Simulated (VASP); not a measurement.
# CaFe2P2 (I4/mmm) in VASP: single point with PBEsol

Aim: the single point of CaFe2P2 with PBEsol.

Program: VASP 6.6.1. These are calculated values, not measurements. Logs are shortened: lines on timing, memory, paths and dates and some standing lists are left out, and cuts for length are marked.

### Step 1. The cell of the first run

The structure is tetragonal, space group I4/mmm (No. 139). The conventional cell has a = 3.813 Å, b = 3.813 Å, c = 10.077 Å, α = 90.00°, β = 90.00°, γ = 90.00°. Ca (site symmetry 4/mmm) has 10 P at 3.06 to 3.59 Å and 8 Fe at 3.16 Å and 4 Ca at 3.81 Å within 4.0 Å. Fe (site symmetry -4m2) has 4 P at 2.19 Å and 4 Fe at 2.70 Å within 2.9 Å. Within 2.9 Å of P (site symmetry 4mm) lie 4 Fe at 2.19 Å and 1 P at 2.89 Å.

### Step 2. Single point, PBEsol (volume scaled by 1.06, then relaxed in part)

File INCAR:

```
PREC = Accurate
ENCUT = 520
EDIFF = 1E-7
ISMEAR = 0
SIGMA = 0.1
LREAL = F
LASPH = T
NELM = 80
ALGO = Normal
ISIF = 2
LWAVE = F
LCHARG = F
GGA = PS
NBANDS = 26
```

File KPOINTS:

```
regular mesh
0
Gamma
  14 14 14
```

File POSCAR:

```
CaFe2P2
1.0
   -1.9066488045      1.9066488045      5.0384998384
    1.9066488045     -1.9066488045      5.0384998384
    1.9066488045      1.9066488045     -5.0384998384
Ca Fe P
1 2 2
Direct
    0.0000000000      0.0000000000      0.0000000000
    0.7500000000      0.2500000000      0.5000000000
    0.2500000000      0.7500000000      0.5000000000
    0.3564431614      0.3564431614      0.0000000000
    0.6435568386      0.6435568386      0.0000000000
```

Potentials or basis: VASP PAW PBE potentials, release 64 (Ca_sv, Fe, P).

On the command line:

```
> cat potpaw_PBE.64/Ca_sv/POTCAR potpaw_PBE.64/Fe/POTCAR potpaw_PBE.64/P/POTCAR > POTCAR
> mpirun -np 1 vasp_std > vasp.out
```

OUTCAR:

```text
PREC = Accurate
   ENCUT = 520
   EDIFF = 1E-7
   ISMEAR = 0
   LREAL = F
   LASPH = T
   NELM = 80
   ISIF = 2
   GGA = PS

 ion  position               nearest neighbor table
   1  0.000  0.000  0.000-   5 3.06   5 3.06   5 3.06   4 3.06   5 3.06   4 3.06   4 3.06   4 3.06

   2  0.750  0.250  0.500-   4 2.19   5 2.19   4 2.19   5 2.19   3 2.70   3 2.70   3 2.70   3 2.70

   3  0.250  0.750  0.500-   4 2.19   5 2.19   4 2.19   5 2.19   2 2.70   2 2.70   2 2.70   2 2.70

   4  0.356  0.356  0.000-   2 2.19   3 2.19   3 2.19   2 2.19   5 2.89   1 3.06   1 3.06   1 3.06
                             1 3.06
   5  0.644  0.644  0.000-   3 2.19   2 2.19   2 2.19   3 2.19   4 2.89   1 3.06   1 3.06   1 3.06
                             1 3.06

  LATTYP: Found a body centered tetragonal cell.
 ALAT       =     3.8132976090
 C/A-ratio  =     2.6425946019

  Lattice vectors:

 A1 = (  -1.9066488045,   1.9066488045,   5.0384998384)
 A2 = (   1.9066488045,  -1.9066488045,   5.0384998384)
 A3 = (   1.9066488045,   1.9066488045,  -5.0384998384)

Analysis of symmetry for initial positions (statically):
=====================================================================
 Subroutine PRICEL returns:
 Original cell was already a primitive cell.

 Routine SETGRP: Setting up the symmetry group for a
 body centered tetragonal supercell.

 Subroutine GETGRP returns: Found 16 space group operations
 (whereof 16 operations were pure point group operations)
 out of a pool of 16 trial point group operations.

The static configuration has the point symmetry D_4h.

Analysis of symmetry for dynamics (positions and initial velocities):
=====================================================================
 Subroutine PRICEL returns:
 Original cell was already a primitive cell.

 Routine SETGRP: Setting up the symmetry group for a
 body centered tetragonal supercell.

 Subroutine GETGRP returns: Found 16 space group operations
 (whereof 16 operations were pure point group operations)
 out of a pool of 16 trial point group operations.

The dynamic configuration has the point symmetry D_4h.

 Subroutine INISYM returns: Found 16 space group operations
 (whereof 16 operations are pure point group operations),
 and found     1 'primitive' translations

----------------------------------------------------------------------------------------

[... 99 lines left out ...]
   LREAL  =      F    real-space projection
   EDIFFG = 0.1E-05   stopping-criterion for IOM
   NSW    =      0    number of steps for IOM
   IBRION =     -1    ionic relax: 0-MD 1-quasi-New 2-CG
   NFREE  =      0    steps in history (QN), initial steepest desc. (CG)
   ISIF   =      2    stress and relaxation
   ISYM   =      2    0-nonsym 1-usesym 2-fastsym
   POTIM  = 0.5000    time-step for ionic-motion
   TEBEG  =    0.0;   TEEND  =   0.0 temperature during run
   PSTRESS=    0.0 pullay stress
   NELECT =      36.0000    total number of electrons
   NUPDOWN=      -1.0000    fix difference up-down
   EMIN   =  10.00;   EMAX   =-10.00  energy-range for DOS
   EFERMI =   0.00;   METHOD = LEGACY
   ISMEAR =     0;   SIGMA  =   0.10  broadening in eV -4-tet -1-fermi 0-gaus
   EFERMI_NEDOS =   21; number of points for ismear=-14 and -15
   IALGO  =     38    algorithm
   IMIX   =      4    mixing-type and parameters
     AMIX     =   0.40;   BMIX     =  1.00
     AMIX_MAG =   1.60;   BMIX_MAG =  1.00
  volume/ion in A,a.u.               =      14.65        98.88
  Fermi-wavevector in a.u.,A,eV,Ry     =   1.291838  2.441220 22.706027  1.668846
  Thomas-Fermi vector in A             =   2.423583
   LORBIT       =      0    0 simple, 1 ext, 2 COOP (PROOUT), +10 PAW based schemes
   GGA     = PS    functional components
   LHFCALC =     F    Hartree Fock is set to
   AEXX    =    0.0000 exact exchange contribution
   IVDW    =     0    specifies the selected vdW correction
   LEPSILON=     F    determine dielectric tensor
   LRPA    =     F    only Hartree local field effects (RPA)
 non-spin polarized calculation
 Gauss-broadening in eV      SIGMA  =   0.10
  energy-cutoff  :      520.00
  volume of cell :       73.27
 maximum number of plane-waves:      1988
 NGX is ok and might be reduce to    48
   NGX = 21   NGY = 21   NGZ = 21

 number of electron      36.0000005 magnetization

 Free energy of the ion-electron system (eV)
  ---------------------------------------------------
  ext. energy  EPLUGINS =         0.00000000
  ---------------------------------------------------
  free energy    TOTEN  =       -36.22891411 eV

  energy without entropy =      -36.21968571  energy(sigma->0) =      -36.22429991

 E-fermi :   6.9223     XC(G=0): -11.5381

 val. band max:        6.9134214543   @ k =  -0.2857   0.5000   0.1429
 cond. band min:       6.9257833092   @ k =   0.2143   0.1429   0.1429
 fundamental gap:      0.0123618549
 Fermi energy:         6.9223205050

 k-point     1 :       0.0000    0.0000    0.0000
  band No.  band energies     occupation
      1     -33.4131      2.00000
      2     -14.5424      2.00000
      3     -14.5424      2.00000
      4     -14.5391      2.00000
      5      -6.1294      2.00000
      6      -3.3404      2.00000
[... 685 lines left out ...]
     25      11.5131      0.00000
     26      11.5919      0.00000

 [... further k-points ...]

------------------------ aborting loop because EDIFF is reached ----------------------------------------

  FORCE on cell =-STRESS in cart. coord.  units (eV):
  Direction    XX          YY          ZZ          XY          YZ          ZX
  --------------------------------------------------------------------------------------
  -------------------------------------------------------------------------------------
  Total       -1.7606306     -1.7606306     -1.8688199      0.0000000      0.0000000     -0.0000000
  in kB      -38.5013698    -38.5013698    -40.8672467      0.0000000      0.0000000     -0.0000000
  external PRESSURE =     -39.2899954 kB  Pullay stress =       0.0000000 kB

 VOLUME and BASIS-vectors are now :
 -----------------------------------------------------------------------------
  energy-cutoff  :      520.00
  volume of cell :       73.27
      direct lattice vectors                 reciprocal lattice vectors
    -1.906648805  1.906648805  5.038499838     0.000000000  0.262240219  0.099235887
     1.906648805 -1.906648805  5.038499838     0.262240219  0.000000000  0.099235887
     1.906648805  1.906648805 -5.038499838     0.262240219  0.262240219  0.000000000

 POSITION                                       TOTAL-FORCE (eV/Angst)
 -----------------------------------------------------------------------------------
      0.00000      0.00000      0.00000         0.000000      0.000000      0.000000
     -0.00000      1.90665      2.51925         0.000000      0.000000      0.000000
      1.90665     -0.00000      2.51925         0.000000      0.000000      0.000000
      0.00000      0.00000      3.59188        -0.000000     -0.000000      0.054658
      0.00000      0.00000      6.48512         0.000000      0.000000     -0.054658
 -----------------------------------------------------------------------------------
    total drift:                                0.000000     -0.000000      0.000000

  FREE ENERGIE OF THE ION-ELECTRON SYSTEM (eV)
  ---------------------------------------------------
  free  energy   TOTEN  =       -36.2289141092 eV

  energy  without entropy=      -36.2196857054  energy(sigma->0) =      -36.22429991
```

Wall time 21 min (1 thread of Oxide Virtual Turin-like, shared host); peak memory 0.64 GiB.

Results:

```yaml
Free_energy: -36.2289 eV
Pressure: -3.9 GPa
Largest_force: 0.055 eV/Å
Band_gap_on_the_k_mesh: zero (band 18 reaches 7.76 eV, above the bottom of band 19 at 6.32 eV)
```

Forces on the atoms (eV/Å):
```
Ca   0.000  0.000  0.000
Fe   0.000  0.000  0.000
Fe   0.000  0.000  0.000
P    0.000  0.000  0.055
P    0.000  0.000 -0.055
```

Caveat: the PAW data sets were made with another functional, which shifts forces and pressure a little.
